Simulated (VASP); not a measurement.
# Mo17S37 (a cell with a defect) in VASP: single point with PBE

Aim: the single point of Mo17S37 (a cell with a defect) with PBE.

All numbers are computed with VASP 6.6.1; they aren't measurements. Logs are shortened: lines on timing, memory, paths and dates and some standing lists are left out, and cuts for length are marked.

## (1) The cell of the first run

The cell holds a defect, 54 atoms: a = 9.367 Å, b = 9.367 Å, c = 12.083 Å, α = 90.00°, β = 90.00°, γ = 120.00°.

## (2) Single point, PBE

File INCAR:

```
PREC = Accurate
ENCUT = 400
EDIFF = 1E-6
ISMEAR = -1
SIGMA = 0.01
LREAL = Auto
LASPH = T
NELM = 120
ALGO = Normal
ISIF = 2
LWAVE = F
LCHARG = T
GGA = PE
LELF = T
LVHAR = T
NBANDS = 263
NELECT = 458.0
GGA_COMPAT = F
```

File KPOINTS:

```
regular mesh
0
Gamma
  1 1 1
```

File POSCAR:

```
Mo17S37
1.0
    9.3669867963      0.0000000847      0.0000000000
   -4.6834934715      8.1120484801      0.0000000000
    0.0000000000      0.0000000000     12.0827026882
Mo S
17 37
Direct
    0.2222680656      0.1126162337      0.2505364965
    0.1007681827      0.2194843444      0.7421280475
    0.2213665038      0.4448003134      0.2499165244
    0.1044438116      0.5504675016      0.7504446212
    0.2221634865      0.7785273787      0.2499035725
    0.1095541121      0.8868090812      0.7492670571
    0.5554270716      0.1118678499      0.2500995562
    0.4418451803      0.2152757414      0.7492791101
    0.5551300926      0.4455466051      0.2500562942
    0.5552679460      0.7785174628      0.2497881297
    0.4445573159      0.8953489837      0.7515706106
    0.8887426444      0.1118938589      0.2504295150
    0.7735530486      0.2201225698      0.7493165654
    0.8889880255      0.4455832025      0.2504141664
    0.7819607180      0.5540806036      0.7506479753
    0.8882758398      0.7784591311      0.2504223008
    0.7738091807      0.8847052827      0.7512272797
    0.2209015607      0.1090104075      0.6167645971
    0.1112098776      0.2230456286      0.3812287815
    0.2187039344      0.1124643121      0.8772909592
    0.1112670893      0.2225385551      0.1195856750
    0.2052782741      0.4302100370      0.6157595329
    0.1117093061      0.5555280821      0.3808034756
    0.2153740220      0.4413533864      0.8716702528
    0.1111864680      0.5555144387      0.1191516982
    0.2198866656      0.7746122741      0.6202318356
    0.1119131446      0.8893719925      0.3802757243
    0.2188265418      0.7754165733      0.8806158169
    0.1117487376      0.8893210950      0.1200982628
    0.5542961589      0.1121834330      0.6167872279
    0.4454279210      0.2229739751      0.3806686894
    0.5561006199      0.1145714134      0.8834989400
    0.4446421466      0.2228690558      0.1196360890
    0.5260552345      0.5920504946      0.7610495286
    0.5534346340      0.4402680314      0.6223634690
    0.4442413807      0.5555829344      0.3803759161
    0.5577212802      0.4356956607      0.8847198957
    0.4443984562      0.5556029814      0.1194736773
    0.5421220844      0.7739896425      0.6240618883
    0.4452082823      0.8892261262      0.3806539407
    0.5545446692      0.7884823395      0.8854704252
    0.4449186010      0.8891440420      0.1191205118
    0.8756754611      0.1004901281      0.6175069394
    0.7778461990      0.2219350313      0.3803462208
    0.8890390491      0.1120938869      0.8797505139
    0.7786881381      0.2228945084      0.1199734310
    0.8856627356      0.4423030592      0.6166692198
    0.7774370267      0.5556451493      0.3810158674
    0.8862300144      0.4410687919      0.8816252357
    0.7785782532      0.5562216198      0.1199037280
    0.8871016211      0.7765010802      0.6178710036
    0.7774021544      0.8886601066      0.3806577065
    0.8896193044      0.7777850898      0.8828462384
    0.7782390732      0.8892710577      0.1196453054
```

Potentials or basis: VASP PAW PBE potentials, release 64 (Mo_sv, S).

Started as:

```console
> cat potpaw_PBE.64/Mo_sv/POTCAR potpaw_PBE.64/S/POTCAR > POTCAR
> mpirun -np 1 vasp_gam > vasp.out
```

OUTCAR:

```text
PREC = Accurate
   ENCUT = 400
   EDIFF = 1E-6
   ISMEAR = -1
   LREAL = Auto
   LASPH = T
   NELM = 120
   ISIF = 2
   GGA = PE
   NELECT = 458.0

 ion  position               nearest neighbor table
   1  0.222  0.113  0.251-  21 2.39  19 2.39  27 2.40  31 2.40  33 2.40  29 2.40   3 3.12   9 3.12
                            12 3.12   7 3.12   5 3.13  16 3.13
   2  0.101  0.219  0.742-  22 2.29  43 2.37  24 2.39  45 2.39  18 2.41  20 2.45  13 3.07   4 3.08
                            17 3.10   6 3.16   8 3.22
   3  0.221  0.445  0.250-  23 2.39  25 2.39  21 2.39  19 2.40  36 2.40  38 2.40   1 3.12  12 3.12
                            14 3.12   5 3.12   9 3.12  10 3.13
   4  0.104  0.550  0.750-  24 2.31  49 2.38  47 2.40  26 2.40  28 2.41  22 2.42  15 3.04   2 3.08
                            13 3.10   6 3.13  11 3.21
   5  0.222  0.779  0.250-  29 2.38  27 2.39  42 2.40  25 2.40  40 2.40  23 2.40  14 3.12  10 3.12
                             7 3.12   3 3.12  16 3.13   1 3.13
   6  0.110  0.887  0.749-  26 2.39  28 2.39  20 2.40  51 2.40  53 2.41  18 2.41  15 3.09   8 3.09
                            11 3.10   4 3.13  17 3.14   2 3.16
   7  0.555  0.112  0.250-  31 2.39  33 2.39  44 2.39  40 2.40  46 2.40  42 2.40  10 3.12   5 3.12
                            12 3.12   1 3.12  14 3.13   9 3.13
   8  0.442  0.215  0.749-  30 2.37  32 2.38  20 2.38  35 2.38  18 2.40  37 2.42  11 3.01  13 3.08
                             6 3.09  15 3.18   2 3.22
   9  0.555  0.446  0.250-  36 2.39  38 2.39  33 2.40  31 2.40  48 2.40  50 2.40   1 3.12  10 3.12
[... 6 lines left out ...]
                            16 3.12   7 3.12  10 3.12  14 3.12
  13  0.774  0.220  0.749-  30 2.39  32 2.40  49 2.40  45 2.40  43 2.40  47 2.41  11 3.06   2 3.07
                             8 3.08  15 3.09   4 3.10  17 3.14
  14  0.889  0.446  0.250-  50 2.39  48 2.39  23 2.40  46 2.40  44 2.40  25 2.40   3 3.12   5 3.12
                            16 3.12  12 3.12   7 3.13   9 3.13
  15  0.782  0.554  0.751-  49 2.37  47 2.38  51 2.42  35 2.42  53 2.42  37 2.44  34 2.60   4 3.04
                            13 3.09   6 3.09  17 3.14   8 3.18
  16  0.888  0.778  0.250-  52 2.39  54 2.39  50 2.40  27 2.40  48 2.40  29 2.40   9 3.12  10 3.12
                            12 3.12  14 3.12   5 3.13   1 3.13
  17  0.774  0.885  0.751-  43 2.38  53 2.41  41 2.41  45 2.41  51 2.41  39 2.43  34 2.56   2 3.10
                            11 3.14   6 3.14  15 3.14  13 3.14
  18  0.221  0.109  0.617-   8 2.40   2 2.41   6 2.41
  19  0.111  0.223  0.381-   1 2.39   3 2.40  12 2.40
  20  0.219  0.112  0.877-   8 2.38   6 2.40   2 2.45
  21  0.111  0.223  0.120-   1 2.39   3 2.39  12 2.40
  22  0.205  0.430  0.616-   2 2.29   4 2.42
  23  0.112  0.556  0.381-   3 2.39  14 2.40   5 2.40
  24  0.215  0.441  0.872-   4 2.31   2 2.39
  25  0.111  0.556  0.119-   3 2.39  14 2.40   5 2.40
  26  0.220  0.775  0.620-   6 2.39   4 2.40  11 2.42
  27  0.112  0.889  0.380-   5 2.39   1 2.40  16 2.40
  28  0.219  0.775  0.881-   6 2.39  11 2.41   4 2.41
  29  0.112  0.889  0.120-   5 2.38   1 2.40  16 2.40
  30  0.554  0.112  0.617-   8 2.37  13 2.39  11 2.40
  31  0.445  0.223  0.381-   7 2.39   1 2.40   9 2.40
  32  0.556  0.115  0.883-   8 2.38  11 2.39  13 2.40
  33  0.445  0.223  0.120-   7 2.39   9 2.40   1 2.40
  34  0.526  0.592  0.761-  37 2.21  41 2.29  35 2.29  39 2.33  17 2.56  15 2.60
  35  0.553  0.440  0.622-  34 2.29   8 2.38  15 2.42
  36  0.444  0.556  0.380-   9 2.39   3 2.40  10 2.40
  37  0.558  0.436  0.885-  34 2.21   8 2.42  15 2.44
  38  0.444  0.556  0.119-   9 2.39  10 2.40   3 2.40
  39  0.542  0.774  0.624-  34 2.33  11 2.35  17 2.43
  40  0.445  0.889  0.381-  10 2.39   7 2.40   5 2.40
[... 12 lines left out ...]
  53  0.890  0.778  0.883-   6 2.41  17 2.41  15 2.42
  54  0.778  0.889  0.120-  16 2.39  10 2.40  12 2.40

  LATTYP: Found a hexagonal cell.
 ALAT       =     9.3669867963
 C/A-ratio  =     1.2899241721

  Lattice vectors:

 A1 = (   9.3669867963,   0.0000000847,   0.0000000000)
 A2 = (  -4.6834934715,   8.1120484801,   0.0000000000)
 A3 = (   0.0000000000,   0.0000000000,  12.0827026882)

Analysis of symmetry for initial positions (statically):
=====================================================================
 Subroutine PRICEL returns:
 Original cell was already a primitive cell.

 Routine SETGRP: Setting up the symmetry group for a
 hexagonal supercell.

 Subroutine GETGRP returns: Found  1 space group operations
 (whereof  1 operations were pure point group operations)
 out of a pool of 24 trial point group operations.

The static configuration has the point symmetry C_1 .

Analysis of symmetry for dynamics (positions and initial velocities):
=====================================================================
 Subroutine PRICEL returns:
 Original cell was already a primitive cell.

[... 148 lines left out ...]
 Generating k-lattice:

  Cartesian coordinates                     Fractional coordinates (reciprocal lattice)
     0.106757917  0.061636713  0.000000000     1.000000000  0.000000000  0.000000000
    -0.000000001  0.123273424  0.000000000     0.000000000  1.000000000  0.000000000
     0.000000000  0.000000000  0.082762940     0.000000000  0.000000000  1.000000000

  Length of vectors
     0.123273424  0.123273424  0.082762940

  Shift w.r.t. Gamma in fractional coordinates (k-lattice)
     0.000000000  0.000000000  0.000000000

 Subroutine IBZKPT returns following result:
 ===========================================

 Found      1 irreducible k-points:

 Following reciprocal coordinates:
            Coordinates               Weight
  0.000000  0.000000  0.000000      1.000000
   k-points           NKPTS =      1   k-points in BZ     NKDIM =      1   number of bands    NBANDS=    263
   number of dos      NEDOS =    301   number of ions     NIONS =     54
   total plane-waves  NPLWV = 327680
   dimension x,y,z NGX =    64 NGY =   64 NGZ =   80
   dimension x,y,z NGXF=   128 NGYF=  128 NGZF=  160
   ions per type =              17  37
   NGX,Y,Z   is equivalent  to a cutoff of  11.36, 11.36, 11.01 a.u.
   NGXF,Y,Z  is equivalent  to a cutoff of  22.72, 22.72, 22.01 a.u.
 SYSTEM =  unknown system
   PREC   = accura    normal or accurate (medium, high low for compatibility)
   ISTART =      0    job   : 0-new  1-cont  2-samecut
   ICHARG =      2    charge: 1-file 2-atom 10-const
   ISPIN  =      1    spin polarized calculation?
   LNONCOLLINEAR =      F non collinear calculations
   LSORBIT =      F    spin-orbit coupling
   LASPH  =      T    aspherical Exc in radial PAW
   ENCUT  =  400.0 eV  29.40 Ry    5.42 a.u.  15.28 15.28 19.70*2*pi/ulx,y,z
   NELM   =    120;   NELMIN=  2; NELMDL= -5     # of ELM steps
   EDIFF  = 0.1E-05   stopping-criterion for ELM
   LREAL  =      T    real-space projection
   EDIFFG = 0.1E-04   stopping-criterion for IOM
   NSW    =      0    number of steps for IOM
   IBRION =     -1    ionic relax: 0-MD 1-quasi-New 2-CG
   NFREE  =      0    steps in history (QN), initial steepest desc. (CG)
   ISIF   =      2    stress and relaxation
   ISYM   =      2    0-nonsym 1-usesym 2-fastsym
   POTIM  = 0.5000    time-step for ionic-motion
   TEBEG  =    0.0;   TEEND  =   0.0 temperature during run
   PSTRESS=    0.0 pullay stress
   NELECT =     458.0000    total number of electrons
   NUPDOWN=      -1.0000    fix difference up-down
   EMIN   =  10.00;   EMAX   =-10.00  energy-range for DOS
   EFERMI =   0.00;   METHOD = LEGACY
   ISMEAR =    -1;   SIGMA  =   0.01  broadening in eV -4-tet -1-fermi 0-gaus
   EFERMI_NEDOS =   21; number of points for ismear=-14 and -15
   IALGO  =     38    algorithm
   IMIX   =      4    mixing-type and parameters
     AMIX     =   0.40;   BMIX     =  1.00
     AMIX_MAG =   1.60;   BMIX_MAG =  1.00
  volume/ion in A,a.u.               =      17.00       114.74
  Fermi-wavevector in a.u.,A,eV,Ry     =   1.298370  2.453564 22.936221  1.685765
  Thomas-Fermi vector in A             =   2.429703
   LORBIT       =      0    0 simple, 1 ext, 2 COOP (PROOUT), +10 PAW based schemes
   GGA     = PE    functional components
   LHFCALC =     F    Hartree Fock is set to
   AEXX    =    0.0000 exact exchange contribution
   IVDW    =     0    specifies the selected vdW correction
   LEPSILON=     F    determine dielectric tensor
   LRPA    =     F    only Hartree local field effects (RPA)
 non-spin polarized calculation
  energy-cutoff  :      400.00
  volume of cell :      918.11
 maximum number of plane-waves:      8324
 NGX is ok and might be reduce to    64
   NGX = 31   NGY = 31   NGZ = 39

 number of electron     458.0000062 magnetization

 Free energy of the ion-electron system (eV)
  ---------------------------------------------------
  ext. energy  EPLUGINS =         0.00000000
  ---------------------------------------------------
  free energy    TOTEN  =      -393.09151806 eV

  energy without entropy =     -393.09081924  energy(sigma->0) =     -393.09116865

 E-fermi :   7.7937     XC(G=0): -11.0573

 val. band max:        7.7338035085   @ k =   0.0000   0.0000   0.0000
 cond. band min:       7.8535900010   @ k =   0.0000   0.0000   0.0000
 fundamental gap:      0.1197864925
 Fermi energy:         7.7936968462

 k-point     1 :       0.0000    0.0000    0.0000
  band No.  band energies     occupation
      1     -53.7861      2.00000
      2     -53.7660      2.00000
      3     -53.6756      2.00000
      4     -53.6078      2.00000
      5     -53.5405      2.00000
      6     -53.5038      2.00000
[... 233 lines left out ...]
    240       9.4711      0.00000
    241       9.4768      0.00000
 [bands above 241 left out]

------------------------ aborting loop because EDIFF is reached ----------------------------------------

  FORCE on cell =-STRESS in cart. coord.  units (eV):
  Direction    XX          YY          ZZ          XY          YZ          ZX
  --------------------------------------------------------------------------------------
  -------------------------------------------------------------------------------------
  Total       22.1182449     18.2676217    -14.0897507      1.4884883     -0.6732933     -0.1525239
  in kB       38.5981694     31.8785130    -24.5877820      2.5975354     -1.1749526     -0.2661669
  external PRESSURE =      15.2963001 kB  Pullay stress =       0.0000000 kB

 VOLUME and BASIS-vectors are now :
 -----------------------------------------------------------------------------
  energy-cutoff  :      400.00
  volume of cell :      918.11
      direct lattice vectors                 reciprocal lattice vectors
     9.366986796  0.000000085  0.000000000     0.106757917  0.061636713  0.000000000
    -4.683493472  8.112048480  0.000000000    -0.000000001  0.123273424  0.000000000
     0.000000000  0.000000000 12.082702688     0.000000000  0.000000000  0.082762940

 POSITION                                       TOTAL-FORCE (eV/Angst)
 -----------------------------------------------------------------------------------
      1.55454      0.91355      3.02716         0.204107     -0.146247     -0.093821
     -0.08406      1.78047      8.96691         0.140533     -0.579660      0.161271
     -0.00968      3.60824      3.01967         0.132131     -0.048475      0.044513
     -1.59979      4.46542      9.06740        -0.513319     -0.063068     -0.100321
     -1.56523      6.31545      3.01951         0.318608     -0.072516      0.040121
     -3.12717      7.19384      9.05317         0.297235      0.399319      0.056873
[... 46 lines left out ...]
      4.69030      6.30943     10.66717         0.032587     -0.043060     -0.538550
      3.12486      7.21381      1.44564        -0.100543      0.048806      0.395567
 -----------------------------------------------------------------------------------
    total drift:                                0.000500     -0.000823     -0.000155

  FREE ENERGIE OF THE ION-ELECTRON SYSTEM (eV)
  ---------------------------------------------------
  free  energy   TOTEN  =      -393.0915180596 eV

  energy  without entropy=     -393.0908192388  energy(sigma->0) =     -393.09116865
```

It took 17 min on 1 thread of Intel Xeon 8259CL, shared host; peak memory 0.65 GiB.

Results:

| Quantity | Value |
| --- | --- |
| Free energy | -393.0915 eV |
| Largest force | 1.373 eV/Å |

Forces in eV/Å, atoms in the order of the input:
```
Mo   0.204 -0.146 -0.094
Mo   0.141 -0.580  0.161
Mo   0.132 -0.048  0.045
Mo  -0.513 -0.063 -0.100
Mo   0.319 -0.073  0.040
Mo   0.297  0.399  0.057
Mo   0.086 -0.078 -0.049
Mo   0.466 -0.891  0.099
Mo   0.251 -0.123 -0.008
Mo   0.124 -0.178  0.030
Mo  -0.987  0.929 -0.216
Mo   0.182 -0.047 -0.032
Mo   0.243  0.231 -0.040
Mo   0.208 -0.221 -0.002
Mo  -0.299  0.365 -0.102
Mo   0.130 -0.096 -0.022
Mo   0.436  0.448  0.176
S   -0.225  0.162  0.498
S   -0.063  0.059 -0.402
S   -0.163  0.210 -0.533
S   -0.076  0.078  0.346
S    0.034  0.345 -0.317
S   -0.090  0.078 -0.400
S    0.042 -0.032  0.410
S   -0.042  0.010  0.374
S    0.204 -0.161  0.453
S   -0.096  0.035 -0.349
S    0.121 -0.253 -0.464
S   -0.117  0.088  0.368
S    0.069 -0.149  0.323
S   -0.084  0.125 -0.330
S    0.039 -0.079 -0.267
S   -0.050  0.076  0.372
S    0.132 -0.005  0.190
S   -0.136  0.158  0.073
S   -0.086  0.081 -0.380
S   -0.234  0.120 -0.193
S   -0.120  0.039  0.361
S    0.109 -0.142 -0.096
S   -0.044  0.013 -0.364
S    0.182 -0.536 -0.160
S   -0.056  0.060  0.404
S   -0.031  0.070  0.183
S   -0.126  0.067 -0.379
S   -0.151 -0.230 -0.343
S   -0.139  0.032  0.413
S    0.180 -0.096  0.402
S   -0.090  0.034 -0.405
S    0.029  0.014 -0.203
S   -0.128 -0.008  0.382
S   -0.015 -0.148  0.597
S   -0.130  0.053 -0.363
S    0.033 -0.043 -0.539
S   -0.101  0.049  0.396
```

Caveat: the k points lie up to 0.77 Å⁻¹ apart; the cell carries a net charge on a neutralising background, which shifts energy and pressure; the cell is charged against a uniform background, so pressure and absolute levels hang on convention.
